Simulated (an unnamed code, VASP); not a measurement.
# TiNi: VASP beside the unnamed code, part 2 of 2

Aim: how closely do two programs agree when they are given the same cell, functional and k mesh?

VASP 6.6.1 and the unnamed code.

So far: The structure; the unnamed code: relaxation of cell and atoms, PBEsol.

## Step 3: VASP: relaxation of cell and atoms, PBEsol

Level of this step: PBEsol, spin-polarised from a ferromagnetic start; plane waves and PAW (Ni, Ti_sv) (VASP).

The same cell, functional, mesh and smearing now go to VASP, with its own data sets and cutoff.

Lines of VASP's logs that name or quote its potential files are left out.

Input file INCAR:

```
SYSTEM = TiNi
PREC = Accurate
ENCUT = 450
EDIFF = 1E-06
NELM = 100
ISMEAR = 1
SIGMA = 0.1
LREAL = .FALSE.
ALGO = Normal
GGA = PS
NBANDS = 18
ISPIN = 2
MAGMOM = 1 1
LMAXMIX = 4
LORBIT = 11
LWAVE = .FALSE.
LCHARG = .FALSE.
KPAR = 2
IBRION = 2
NSW = 50
ISIF = 3
EDIFFG = -0.01
```

Input file POSCAR:

```
TiNi
1.0
    2.9880661300      0.0000000000      0.0000000000
    0.0000000000      2.9880661300      0.0000000000
    0.0000000000      0.0000000000      2.9880661300
Ni Ti
1 1
Direct
    0.0000000000      0.0000000000      0.0000000000
    0.5000000000      0.5000000000      0.5000000000
```

Input file KPOINTS:

```
Automatic mesh
0
Gamma
10 10 10
0 0 0
```

The projector-augmented-wave data sets are Ni and Ti_sv (PBE family, release 64).

Started as:

```
$ mpirun -np 2 vasp_std
```

Numbers of over 12 decimals in the logs are rounded to 6 here.

The log of the run:

```text
[banner, memory and clock lines left out]
running    2 mpi-ranks, on    1 nodes
 distrk:  each k-point on    1 cores,    2 groups
 distr:  one band on    1 cores,    1 groups

 POSCAR found type information on POSCAR NiTi
 POSCAR found :  2 types and       2 ions
|                                                                             |
|               ----> ADVICE to this user running VASP <----                  |
|                                                                             |
|     You enforced a specific xc type in the INCAR file but a different       |
|     [... a line on the potential file left out ...]
|     I HOPE YOU KNOW WHAT YOU ARE DOING!                                     |
|                                                                             |

 LDA part: xc-table for (Slater+PW92), standard interpolation
 POSCAR, INCAR and KPOINTS ok, starting setup
 FFT: planning ... GRIDC
 FFT: planning ... GRID_SOFT
 FFT: planning ... GRID
 WAVECAR not read
 entering main loop
       N       E                     dE             d eps       ncg     rms          rms(c)
DAV:   1     0.157716096639E+03    0.15772E+03   -0.10114E+04  4200   0.144E+03
DAV:   2    -0.389488379518E+01   -0.16161E+03   -0.15719E+03  4080   0.338E+02
DAV:   3    -0.171017713164E+02   -0.13207E+02   -0.13020E+02  6304   0.927E+01
DAV:   4    -0.175604005382E+02   -0.45863E+00   -0.45494E+00  4796   0.148E+01
DAV:   5    -0.175761943579E+02   -0.15794E-01   -0.15790E-01  4978   0.263E+00    0.153E+01
DAV:   6    -0.162477373650E+02    0.13285E+01   -0.16308E+01  4368   0.602E+01    0.983E+00
DAV:   7    -0.164693693170E+02   -0.22163E+00   -0.14040E+01  5032   0.472E+01    0.157E+01
DAV:   8    -0.152261020484E+02    0.12433E+01   -0.89891E+00  5086   0.308E+01    0.208E+00
DAV:   9    -0.152051556577E+02    0.20946E-01   -0.24638E-01  5824   0.614E+00    0.122E+00
DAV:  10    -0.152077564904E+02   -0.26008E-02   -0.26308E-02  4484   0.154E+00    0.858E-01
DAV:  11    -0.152053088731E+02    0.24476E-02   -0.75616E-03  5488   0.111E+00    0.314E-01
DAV:  12    -0.152051016072E+02    0.20727E-03   -0.78542E-04  5454   0.289E-01    0.185E-01
DAV:  13    -0.152049767366E+02    0.12487E-03   -0.71508E-04  5146   0.276E-01    0.384E-02
DAV:  14    -0.152049675390E+02    0.91977E-05   -0.46029E-05  4648   0.678E-02    0.190E-02
DAV:  15    -0.152049665919E+02    0.94710E-06   -0.13186E-06  3198   0.118E-02
   1 F= -.15204967E+02 E0= -.15204850E+02  d E =-.152050E+02  mag=    -0.0010
 curvature:   0.00 expect dE= 0.000E+00 dE for cont linesearch  0.000E+00
 trial: gam= 0.00000 g(F)=  0.000E+00 g(S)=  0.310E-01 ort = 0.000E+00 (trialstep = 0.100E+01)
 search vector abs. value=  0.310E-01
 bond charge predicted
       N       E                     dE             d eps       ncg     rms          rms(c)
DAV:   1    -0.160899435099E+02   -0.88498E+00   -0.13398E+01  4522   0.505E+01    0.905E+00
DAV:   2    -0.174183932212E+02   -0.13284E+01   -0.17287E+01  4290   0.601E+01    0.134E+01
DAV:   3    -0.151930156436E+02    0.22254E+01   -0.64980E+00  4888   0.393E+01    0.163E+00
DAV:   4    -0.151872864627E+02    0.57292E-02   -0.15998E-01  4650   0.304E+00    0.771E-01
DAV:   5    -0.151929439840E+02   -0.56575E-02   -0.30485E-02  5344   0.867E-01    0.503E-01
DAV:   6    -0.151991794661E+02   -0.62355E-02   -0.10831E-02  6164   0.732E-01    0.909E-02
DAV:   7    -0.151997475382E+02   -0.56807E-03   -0.20219E-03  5008   0.318E-01    0.504E-02
DAV:   8    -0.151997352592E+02    0.12279E-04   -0.14182E-04  4528   0.117E-01    0.293E-02
DAV:   9    -0.151997452242E+02   -0.99650E-05   -0.48079E-05  4080   0.608E-02    0.266E-02
DAV:  10    -0.151997432552E+02    0.19690E-05   -0.97888E-06  4586   0.396E-02    0.655E-03
DAV:  11    -0.151997431735E+02    0.81689E-07   -0.75142E-07  2632   0.883E-03
   2 F= -.15199743E+02 E0= -.15199660E+02  d E =0.522342E-02  mag=    -0.0000
 trial-energy change:    0.005223  1 .order    0.004107   -0.031046    0.039260
 step:   0.4184(harm=  0.4416)  dis= 0.00000  next Energy=   -15.211380 (dE=-0.641E-02)
 bond charge predicted
       N       E                     dE             d eps       ncg     rms          rms(c)
DAV:   1    -0.155154317070E+02   -0.31569E+00   -0.46283E+00  4552   0.309E+01    0.512E+00
DAV:   2    -0.160107982374E+02   -0.49537E+00   -0.54474E+00  4296   0.316E+01    0.110E+01
DAV:   3    -0.152367210682E+02    0.77408E+00   -0.52738E+00  5172   0.263E+01    0.178E+00
DAV:   4    -0.152138165996E+02    0.22904E-01   -0.74219E-02  5360   0.279E+00    0.941E-01
DAV:   5    -0.152096993242E+02    0.41173E-02   -0.16649E-02  6152   0.104E+00    0.451E-01
DAV:   6    -0.152109229356E+02   -0.12236E-02   -0.31519E-03  5644   0.395E-01    0.253E-01
DAV:   7    -0.152108645111E+02    0.58425E-04   -0.18593E-03  5768   0.435E-01    0.407E-02
DAV:   8    -0.152108747281E+02   -0.10217E-04   -0.99990E-05  5120   0.812E-02    0.104E-02
DAV:   9    -0.152108751589E+02   -0.43080E-06   -0.51931E-06  4778   0.223E-02
   3 F= -.15210875E+02 E0= -.15210759E+02  d E =-.590857E-02  mag=    -0.0000
 curvature:  -0.22 expect dE=-0.595E-05 dE for cont linesearch -0.595E-05
 trial: gam=-0.02862 g(F)=  0.109E-65 g(S)=  0.270E-04 ort = 0.916E-03 (trialstep = 0.884E+00)
 search vector abs. value=  0.236E-07
 reached required accuracy - stopping structural energy minimisation
```

Parts of OUTCAR (step 3):

```text
ion  position               nearest neighbor table
   1  0.000  0.000  0.000-   2 2.59   2 2.59   2 2.59   2 2.59   2 2.59   2 2.59   2 2.59   2 2.59

  LATTYP: Found a simple cubic cell.
 ALAT       =     2.9880661300

 Subroutine GETGRP returns: Found 48 space group operations
 (whereof 48 operations were pure point group operations)

The static configuration has the point symmetry O_h .

 Found     56 irreducible k-points:

   k-points           NKPTS =     56   k-points in BZ     NKDIM =     56   number of bands    NBANDS=     18

   dimension x,y,z NGX =    24 NGY =   24 NGZ =   24
   dimension x,y,z NGXF=    48 NGYF=   48 NGZF=   48

   ENCUT  =  450.0 eV  33.07 Ry    5.75 a.u.   5.17  5.17  5.17*2*pi/ulx,y,z

   NELECT =      22.0000    total number of electrons

 k-points in reciprocal lattice and weights: Automatic mesh
   0.00000000  0.00000000  0.00000000       0.001
   0.10000000  0.00000000  0.00000000       0.006
   0.20000000  0.00000000  0.00000000       0.006
   0.30000000  0.00000000  0.00000000       0.006
   0.40000000  0.00000000  0.00000000       0.006
   0.50000000  0.00000000  0.00000000       0.003
   0.10000000  0.10000000  0.00000000       0.012
   0.20000000  0.10000000  0.00000000       0.024
   0.30000000  0.10000000  0.00000000       0.024
[...]
0.50000000  0.50000000  0.40000000       0.006
   0.50000000  0.50000000  0.50000000       0.001

 average (electrostatic) potential at core
       1 -81.7349       2 -71.1704

 E-fermi :   9.7614

 spin component 1
 k-point     1 :       0.0000    0.0000    0.0000
  band No.  band energies     occupation
    ...
      6       5.7136      1.00000
      7       5.7136      1.00000
      8       7.6745      1.00000
      9       7.6745      1.00000
     10       7.6745      1.00000
     11      10.1728     -0.00000
     12      10.1728     -0.00000
     13      12.3942      0.00000
     14      12.3942      0.00000
     15      12.3942      0.00000
    ...

 k-point     2 :       0.1000    0.0000    0.0000
  band No.  band energies     occupation
    ...
      6       5.7945      1.00000
      7       5.7969      1.00000
      8       7.6609      1.00000
      9       7.6609      1.00000
     10       7.7023      1.00000
     11      10.0879     -0.00002
     12      10.2056     -0.00000
     13      12.1310      0.00000
     14      12.1310      0.00000
     15      12.3606      0.00000
    ...

 k-point     3 :       0.2000    0.0000    0.0000
  band No.  band energies     occupation
    ...
      6       6.0037      1.00000
      7       6.0252      1.00000
      8       7.6283      1.00000
      9       7.6283      1.00000
     10       7.7770      1.00000
     11       9.8448      0.00179
     12      10.2372     -0.00000
     13      11.5452     -0.00000
     14      11.5452     -0.00000
     15      12.2705      0.00000
    ...

 k-point     4 :       0.3000    0.0000    0.0000
  band No.  band energies     occupation
    ...
      7       6.3648      1.00000
      8       7.5949      1.00000
      9       7.5949      1.00000
     10       7.8737      1.00000
     11       9.4869      1.00036
     12      10.0410     -0.00028
     13      10.9457     -0.00000
     14      10.9457     -0.00000
     15      12.1546      0.00000
     16      14.4314      0.00000
    ...

 k-point     5 :       0.4000    0.0000    0.0000
  band No.  band energies     occupation
    ...
      8       7.5746      1.00000
      9       7.5746      1.00000
     10       7.9562      1.00000
     11       9.1172      1.00000
     12       9.4743      1.00019
     13      10.5207     -0.00000
     14      10.5207     -0.00000
     15      12.0567      0.00000
     16      13.7682      0.00000
     17      23.6254      0.00000
    ...

 k-point     6 :       0.5000    0.0000    0.0000
  band No.  band energies     occupation
    ...
      8       7.5688      1.00000
      9       7.5688      1.00000
     10       7.9887      1.00000
     11       8.9408      1.00000
     12       9.1168      1.00000
     13      10.3681     -0.00000
     14      10.3681     -0.00000
     15      12.0181      0.00000
     16      13.6408      0.00000
     17      23.7669      0.00000
    ...

  Total       -0.0193151     -0.0193151     -0.0193151     -0.0000000      0.0000000     -0.0000000
  in kB       -1.1832537     -1.1832537     -1.1832537     -0.0000000      0.0000000     -0.0000000
  external PRESSURE =      -1.1832537 kB  Pullay stress =       0.0000000 kB

  energy-cutoff  :      450.00
  volume of cell :       26.15
      direct lattice vectors                 reciprocal lattice vectors
     2.968313525 -0.000000000 -0.000000000     0.336891636  0.000000000  0.000000000
    -0.000000000  2.968313525 -0.000000000     0.000000000  0.336891636  0.000000000
    -0.000000000 -0.000000000  2.968313525     0.000000000  0.000000000  0.336891636

 POSITION                                       TOTAL-FORCE (eV/Angst)
 -----------------------------------------------------------------------------------
      0.00000      0.00000      0.00000         0.000000      0.000000      0.000000
      1.48416      1.48416      1.48416        -0.000000     -0.000000      0.000000
 -----------------------------------------------------------------------------------
    total drift:                                0.000000      0.000000     -0.000000

  FREE ENERGIE OF THE ION-ELECTRON SYSTEM (eV)
  ---------------------------------------------------
  free  energy   TOTEN  =       -15.2108751589 eV

  energy  without entropy=      -15.2105278237  energy(sigma->0) =      -15.21075938

 reached required accuracy - stopping structural energy minimisation

 total charge
# of ion       s       p       d       tot
------------------------------------------
    1        0.594   0.498   8.325   9.417
    2        2.246   6.176   1.867  10.289
--------------------------------------------------
tot          2.840   6.673  10.192  19.705

 magnetization (x)
# of ion       s       p       d       tot
------------------------------------------
    1        0.000   0.000  -0.000  -0.000
    2        0.000  -0.000  -0.000  -0.000
--------------------------------------------------
tot          0.000  -0.000  -0.000  -0.000

[... 4 further parts left out ...]
```

## Step 4: Differences

Known differences besides the PAW data sets themselves: both relaxations stop at a tolerance, which leaves soft axes loose, and VASP keeps its plane-wave basis; the data sets hold 30 valence electrons in the unnamed code (default PAW (the set named soft_2) files) and 22 in VASP; the cutoff is 420 eV in the unnamed code and 450 eV in VASP; the unnamed code makes its cores anew for this functional, VASP keeps those of its PBE data sets; VASP leaves aspherical gradient terms in its spheres out (LASPH is not set), the unnamed code keeps them; the unnamed code adds a Pulay correction to the stress that steers its cell, VASP none. Total energies have different zeros and are not compared.

Both answers:

```
                                         quantity  unnamed  VASP  difference
                                      volume (Å³)   26.20  26.15     +0.17 %
edge a after relaxation, in the typed setting (Å)   2.970  2.968     +0.06 %
```

The walks stopped with -0.01 GPa left in the unnamed code and -0.12 GPa in VASP; each walk ends within a tolerance, so the volume difference is uncertain by about these residues over the bulk modulus, most in soft cells.

## Step 5: Results

| Property | Result |
| --- | --- |
| difference in volume (relaxation of cell and atoms, PBEsol) | 0.17 % |

**Reading.** The difference in volume is 0.17 % (relaxation of cell and atoms, PBEsol), within the 1.2 % picked in this series as the mark of a large difference, as far as the stopping tolerances let one tell. How closely two codes agree says nothing of how well the functional describes the real material.

[Lines on the potential files, build, host, timing and source positions are cut from VASP's logs without a mark.]

[Logs are printed without paths, hosts, clocks, repeated set-up lines and the standing remarks that a program may print on its own settings, such as how far it seeks lower states.]

[Hosts, paths, dates, database ids (printed as entryN), source tags and the programs' standing remarks are cut or masked in the printed files.]
